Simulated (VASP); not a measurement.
# TcB (P-6m2) in VASP: relaxation of the atoms with PBEsol

Aim: the relaxation of the atoms of TcB with PBEsol.

Program: VASP 6.6.1. These are calculated values, not measurements. Logs are shortened: lines on timing, memory, paths and dates and some standing lists are left out, and cuts for length are marked.

**1. The cell of the first run**

The structure is hexagonal, space group P-6m2 (No. 187). Conventional cell: a = 2.880 Å, b = 2.880 Å, c = 2.946 Å, α = 90.00°, β = 90.00°, γ = 120.00°. Within 3.0 Å of Tc (site symmetry -6m2) lie 6 B at 2.22 Å and 8 Tc at 2.88 to 2.95 Å. Within 3.0 Å of B (site symmetry -6m2) lie 6 Tc at 2.22 Å and 8 B at 2.88 to 2.95 Å.

**2. Relaxation of the atoms, PBEsol**

INCAR

```
SYSTEM = TcB
PREC = Accurate
ENCUT = 450
EDIFF = 1E-7
ISMEAR = -1
SIGMA = 0.1
LREAL = .False.
LASPH = .True.
NELM = 120
ALGO = Normal
ISIF = 2
LWAVE = .False.
LCHARG = .False.
GGA = PS
IBRION = 2
NSW = 80
EDIFFG = -0.02
GGA_COMPAT = .False.
NELMIN = 4
```

KPOINTS

```
regular mesh
0
Gamma
  8 8 7
  0 0 0
```

POSCAR

```
TcB
1.0
    2.8803900000      0.0000000000      0.0000000000
   -1.4401900000      2.4944900000      0.0000000000
    0.0000000000      0.0000000000      2.9455500000
Tc B
1 1
Direct
    0.0000000000      0.0000000000      0.0000000000
    0.3333333333      0.6666666667      0.5000000000
```

Potentials or basis: VASP PAW PBE potentials, release 64 (Tc_pv, B).

Run with:

```bash
> cat potpaw_PBE.64/Tc_pv/POTCAR potpaw_PBE.64/B/POTCAR > POTCAR
> mpirun -np 1 vasp_std > vasp.out
```

OUTCAR:

```text
SYSTEM = TcB
   PREC = Accurate
   ENCUT = 450
   EDIFF = 1E-7
   ISMEAR = -1
   LREAL = .False.
   LASPH = .True.
   NELM = 120
   ISIF = 2
   GGA = PS
   IBRION = 2
   NSW = 80
   EDIFFG = -0.02
   NELMIN = 4

 ion  position               nearest neighbor table
   1  0.000  0.000  0.000-   2 2.22   2 2.22   2 2.22   2 2.22   2 2.22   2 2.22
   2  0.333  0.667  0.500-   1 2.22   1 2.22   1 2.22   1 2.22   1 2.22   1 2.22

  LATTYP: Found a hexagonal cell.
 ALAT       =     2.8803900000
 C/A-ratio  =     1.0226219366

  Lattice vectors:

 A1 = (   2.8803900000,   0.0000000000,   0.0000000000)
 A2 = (  -1.4401900000,   2.4944900000,   0.0000000000)
 A3 = (   0.0000000000,   0.0000000000,   2.9455500000)

Analysis of symmetry for initial positions (statically):
=====================================================================
 Subroutine PRICEL returns:
 Original cell was already a primitive cell.

 Routine SETGRP: Setting up the symmetry group for a
 hexagonal supercell.

 Subroutine GETGRP returns: Found 12 space group operations
 (whereof 12 operations were pure point group operations)
 out of a pool of 24 trial point group operations.

The static configuration has the point symmetry D_3h.

Analysis of symmetry for dynamics (positions and initial velocities):
=====================================================================
 Subroutine PRICEL returns:
 Original cell was already a primitive cell.

 Routine SETGRP: Setting up the symmetry group for a
 hexagonal supercell.

 Subroutine GETGRP returns: Found 12 space group operations
 (whereof 12 operations were pure point group operations)
 out of a pool of 24 trial point group operations.

The dynamic configuration has the point symmetry D_3h.

 Subroutine INISYM returns: Found 12 space group operations
 (whereof 12 operations are pure point group operations),
 and found     1 'primitive' translations

----------------------------------------------------------------------------------------

                                     Primitive cell

  volume of cell :      21.1641

  direct lattice vectors                    reciprocal lattice vectors
     2.880390000  0.000000000  0.000000000     0.347175209  0.200441078  0.000000000
    -1.440190000  2.494490000  0.000000000     0.000000000  0.400883547  0.000000000
     0.000000000  0.000000000  2.945550000     0.000000000  0.000000000  0.339495171

  length of vectors
     2.880390000  2.880386709  2.945550000     0.400883089  0.400883547  0.339495171

  position of ions in fractional coordinates (direct lattice)
     0.000000000  0.000000000  0.000000000
     0.333333333  0.666666667  0.500000000

  ion indices of the primitive-cell ions
   primitive index   ion index
                 1           1
                 2           2

----------------------------------------------------------------------------------------

 KPOINTS: regular mesh

Automatic generation of k-mesh.
 Grid dimensions read from file:
 generate k-points for:    8    8    7

 Generating k-lattice:

  Cartesian coordinates                     Fractional coordinates (reciprocal lattice)
     0.043396901  0.025055135  0.000000000     0.125000000  0.000000000  0.000000000
     0.000000000  0.050110443  0.000000000     0.000000000  0.125000000  0.000000000
     0.000000000  0.000000000  0.048499310     0.000000000  0.000000000  0.142857143

  Length of vectors
     0.050110386  0.050110443  0.048499310

  Shift w.r.t. Gamma in fractional coordinates (k-lattice)
     0.000000000  0.000000000  0.000000000

 Subroutine IBZKPT returns following result:
 ===========================================

 Found     40 irreducible k-points:

 Following reciprocal coordinates:
            Coordinates               Weight
  0.000000  0.000000  0.000000      1.000000
  0.125000 -0.000000  0.000000      6.000000
  0.250000 -0.000000  0.000000      6.000000
  0.375000  0.000000  0.000000      6.000000
  0.500000 -0.000000  0.000000      3.000000
  0.125000  0.125000  0.000000      6.000000
[... 16 lines left out ...]
  0.250000 -0.000000  0.285714     12.000000
  0.375000  0.000000  0.285714     12.000000
 [... further k-points ...]
   k-points           NKPTS =     40   k-points in BZ     NKDIM =     40   number of bands    NBANDS=     12
   number of dos      NEDOS =    301   number of ions     NIONS =      2
   total plane-waves  NPLWV =   8000
   dimension x,y,z NGX =    20 NGY =   20 NGZ =   20
   dimension x,y,z NGXF=    40 NGYF=   40 NGZF=   40
   ions per type =               1   1
   NGX,Y,Z   is equivalent  to a cutoff of  11.54, 11.54, 11.29 a.u.
   NGXF,Y,Z  is equivalent  to a cutoff of  23.09, 23.09, 22.58 a.u.
 SYSTEM =  TcB
   PREC   = accura    normal or accurate (medium, high low for compatibility)
   ISTART =      0    job   : 0-new  1-cont  2-samecut
   ICHARG =      2    charge: 1-file 2-atom 10-const
   ISPIN  =      1    spin polarized calculation?
   LNONCOLLINEAR =      F non collinear calculations
   LSORBIT =      F    spin-orbit coupling
   LASPH  =      T    aspherical Exc in radial PAW
   ENCUT  =  450.0 eV  33.07 Ry    5.75 a.u.   4.98  4.98  5.09*2*pi/ulx,y,z
   NELM   =    120;   NELMIN=  4; NELMDL= -5     # of ELM steps
   EDIFF  = 0.1E-06   stopping-criterion for ELM
   LREAL  =      F    real-space projection
   EDIFFG = -.2E-01   stopping-criterion for IOM
   NSW    =     80    number of steps for IOM
   IBRION =      2    ionic relax: 0-MD 1-quasi-New 2-CG
   NFREE  =      1    steps in history (QN), initial steepest desc. (CG)
   ISIF   =      2    stress and relaxation
   ISYM   =      2    0-nonsym 1-usesym 2-fastsym
   POTIM  = 0.5000    time-step for ionic-motion
   TEBEG  =    0.0;   TEEND  =   0.0 temperature during run
   PSTRESS=    0.0 pullay stress
   NELECT =      16.0000    total number of electrons
   NUPDOWN=      -1.0000    fix difference up-down
   EMIN   =  10.00;   EMAX   =-10.00  energy-range for DOS
   EFERMI =   0.00;   METHOD = LEGACY
   ISMEAR =    -1;   SIGMA  =   0.10  broadening in eV -4-tet -1-fermi 0-gaus
   EFERMI_NEDOS =   21; number of points for ismear=-14 and -15
   IALGO  =     38    algorithm
   IMIX   =      4    mixing-type and parameters
     AMIX     =   0.40;   BMIX     =  1.00
     AMIX_MAG =   1.60;   BMIX_MAG =  1.00
  volume/ion in A,a.u.               =      10.58        71.41
  Fermi-wavevector in a.u.,A,eV,Ry     =   1.491357  2.818256 30.261347  2.224146
  Thomas-Fermi vector in A             =   2.604022
   LORBIT       =      0    0 simple, 1 ext, 2 COOP (PROOUT), +10 PAW based schemes
   GGA     = PS    functional components
   LHFCALC =     F    Hartree Fock is set to
   AEXX    =    0.0000 exact exchange contribution
   IVDW    =     0    specifies the selected vdW correction
   LEPSILON=     F    determine dielectric tensor
   LRPA    =     F    only Hartree local field effects (RPA)
 conjugate gradient relaxation of ions
 non-spin polarized calculation
  energy-cutoff  :      450.00
  volume of cell :       21.16
 maximum number of plane-waves:       471
 NGX is ok and might be reduce to    20
   NGX =  9   NGY =  9   NGZ = 11

 number of electron      16.0000000 magnetization

 Free energy of the ion-electron system (eV)
  ---------------------------------------------------
  ext. energy  EPLUGINS =         0.00000000
  ---------------------------------------------------
  free energy    TOTEN  =       -18.94128613 eV

  energy without entropy =      -18.91499356  energy(sigma->0) =      -18.92813984

 E-fermi :  10.2466     XC(G=0): -13.3761

 val. band max:       10.1992248966   @ k =   0.2500   0.1250   0.0000
 cond. band min:      10.2885765484   @ k =   0.1250   0.1250   0.4286
 fundamental gap:      0.0893516519
 Fermi energy:        10.2465830578

 k-point     1 :       0.0000    0.0000    0.0000
  band No.  band energies     occupation
      1     -28.1486      2.00000
      2     -28.0883      2.00000
      3     -28.0883      2.00000
      4      -0.2884      2.00000
      5       6.3671      2.00000
      6       7.8922      2.00000
      7       7.8923      2.00000
      8      11.5977      0.00000
      9      11.5977      0.00000
     10      12.7472      0.00000
     11      17.9619      0.00000
     12      17.9619      0.00000

 k-point     2 :       0.1250   -0.0000    0.0000
  band No.  band energies     occupation
      1     -28.1832      2.00000
      2     -28.1353      2.00000
      3     -28.1105      2.00000
      4       0.1040      2.00000
      5       6.5237      2.00000
      6       7.5353      2.00000
      7       8.2842      2.00000
      8      10.0901      1.65413
      9      11.4985      0.00001
     10      14.5093      0.00000
     11      17.1014      0.00000
     12      17.3817      0.00000

 k-point     3 :       0.2500   -0.0000    0.0000
  band No.  band energies     occupation
      1     -28.4073      2.00000
      2     -28.1635      2.00000
      3     -28.1038      2.00000
      4       1.1500      2.00000
      5       6.2260      2.00000
      6       7.4708      2.00000
      7       8.5833      2.00000
      8       9.3746      1.99967
      9      11.2681      0.00007
     10      15.4443      0.00000
     11      16.1405      0.00000
     12      16.5734      0.00000
[... 286 lines left out ...]
 k-point    23 :       0.2500   -0.0000    0.2857
  band No.  band energies     occupation
      1     -28.3830      2.00000
      2     -28.3283      2.00000
      3     -28.1421      2.00000
      4       2.2716      2.00000
      5       5.8431      2.00000
      6       7.7733      2.00000
      7       8.6209      2.00000
      8       8.7989      2.00000
      9      10.4552      0.22092
     10      13.9982      0.00000
     11      17.2181      0.00000
     12      18.1088      0.00000

 k-point    24 :       0.3750    0.0000    0.2857
  band No.  band energies     occupation
      1     -28.5962      2.00000
      2     -28.2914      2.00000
      3     -28.1930      2.00000
      4       2.9667      2.00000
      5       5.0763      2.00000
      6       7.6436      2.00000
      7       8.4476      2.00000
      8       9.3584      1.99972
      9      11.7616      0.00000
     10      13.8974      0.00000
     11      17.6403      0.00000
     12      17.8827      0.00000

 [... further k-points ...]

------------------------ aborting loop because EDIFF is reached ----------------------------------------

  FORCE on cell =-STRESS in cart. coord.  units (eV):
  Direction    XX          YY          ZZ          XY          YZ          ZX
  --------------------------------------------------------------------------------------
  -------------------------------------------------------------------------------------
  Total       -1.2953621     -1.2953612     -1.3834092     -0.0000026     -0.0000000      0.0000000
  in kB      -98.0623542    -98.0622824   -104.7277486     -0.0001966     -0.0000000      0.0000000
  external PRESSURE =    -100.2841284 kB  Pullay stress =       0.0000000 kB

 VOLUME and BASIS-vectors are now :
 -----------------------------------------------------------------------------
  energy-cutoff  :      450.00
  volume of cell :       21.16
      direct lattice vectors                 reciprocal lattice vectors
     2.880390000  0.000000000  0.000000000     0.347175209  0.200441078  0.000000000
    -1.440190000  2.494490000  0.000000000     0.000000000  0.400883547  0.000000000
     0.000000000  0.000000000  2.945550000     0.000000000  0.000000000  0.339495171

 POSITION                                       TOTAL-FORCE (eV/Angst)
 -----------------------------------------------------------------------------------
      0.00000      0.00000      0.00000         0.000000     -0.000000      0.000000
      0.00000      1.66299      1.47277        -0.000000      0.000000      0.000000
 -----------------------------------------------------------------------------------
    total drift:                               -0.000017     -0.000003     -0.000000

  FREE ENERGIE OF THE ION-ELECTRON SYSTEM (eV)
  ---------------------------------------------------
  free  energy   TOTEN  =       -18.9412861309 eV

  energy  without entropy=      -18.9149935552  energy(sigma->0) =      -18.92813984

 reached required accuracy - stopping structural energy minimisation
```

Wall time 6.3 s (1 thread of Intel Xeon 8481C, shared host); peak memory 0.13 GiB.

Results:

| Quantity | Value |
| --- | --- |
| Free energy | -18.9413 eV |
| Pressure after relaxing | -10.0 GPa |
| Band gap on the k mesh | zero (bands 8 and 9 overlap by 2.18 eV) |

Stress tensor (GPa, compression positive):
```
 -9.81   0.00   0.00
  0.00  -9.81   0.00
  0.00   0.00 -10.47
```

Final structure:
```xyz
2
Lattice="2.8804 0.0000 0.0000 -1.4402 2.4945 0.0000 0.0000 0.0000 2.9455" Properties=species:S:1:pos:R:3 pbc="T T T"
Tc    0.0000    0.0000    0.0000
B     0.0000    1.6630    1.4728
```

Levels at points of the mesh, in eV from the Fermi level:
| k point | band 6 | band 7 | band 8 | band 9 | band 10 | band 11 |
| --- | --- | --- | --- | --- | --- | --- |
| (0.00, 0.00, 0.00) | -2.35 | -2.35 | 1.35 | 1.35 | 2.50 | 7.72 |
| (0.50, 0.00, 0.00) | -3.08 | -2.94 | 0.72 | 1.69 | 3.61 | 4.43 |

Caveat: the PAW data sets were made with another functional, which shifts forces and pressure a little.

The gap in the log of VASP goes by the Fermi energy; the results here count the filled bands.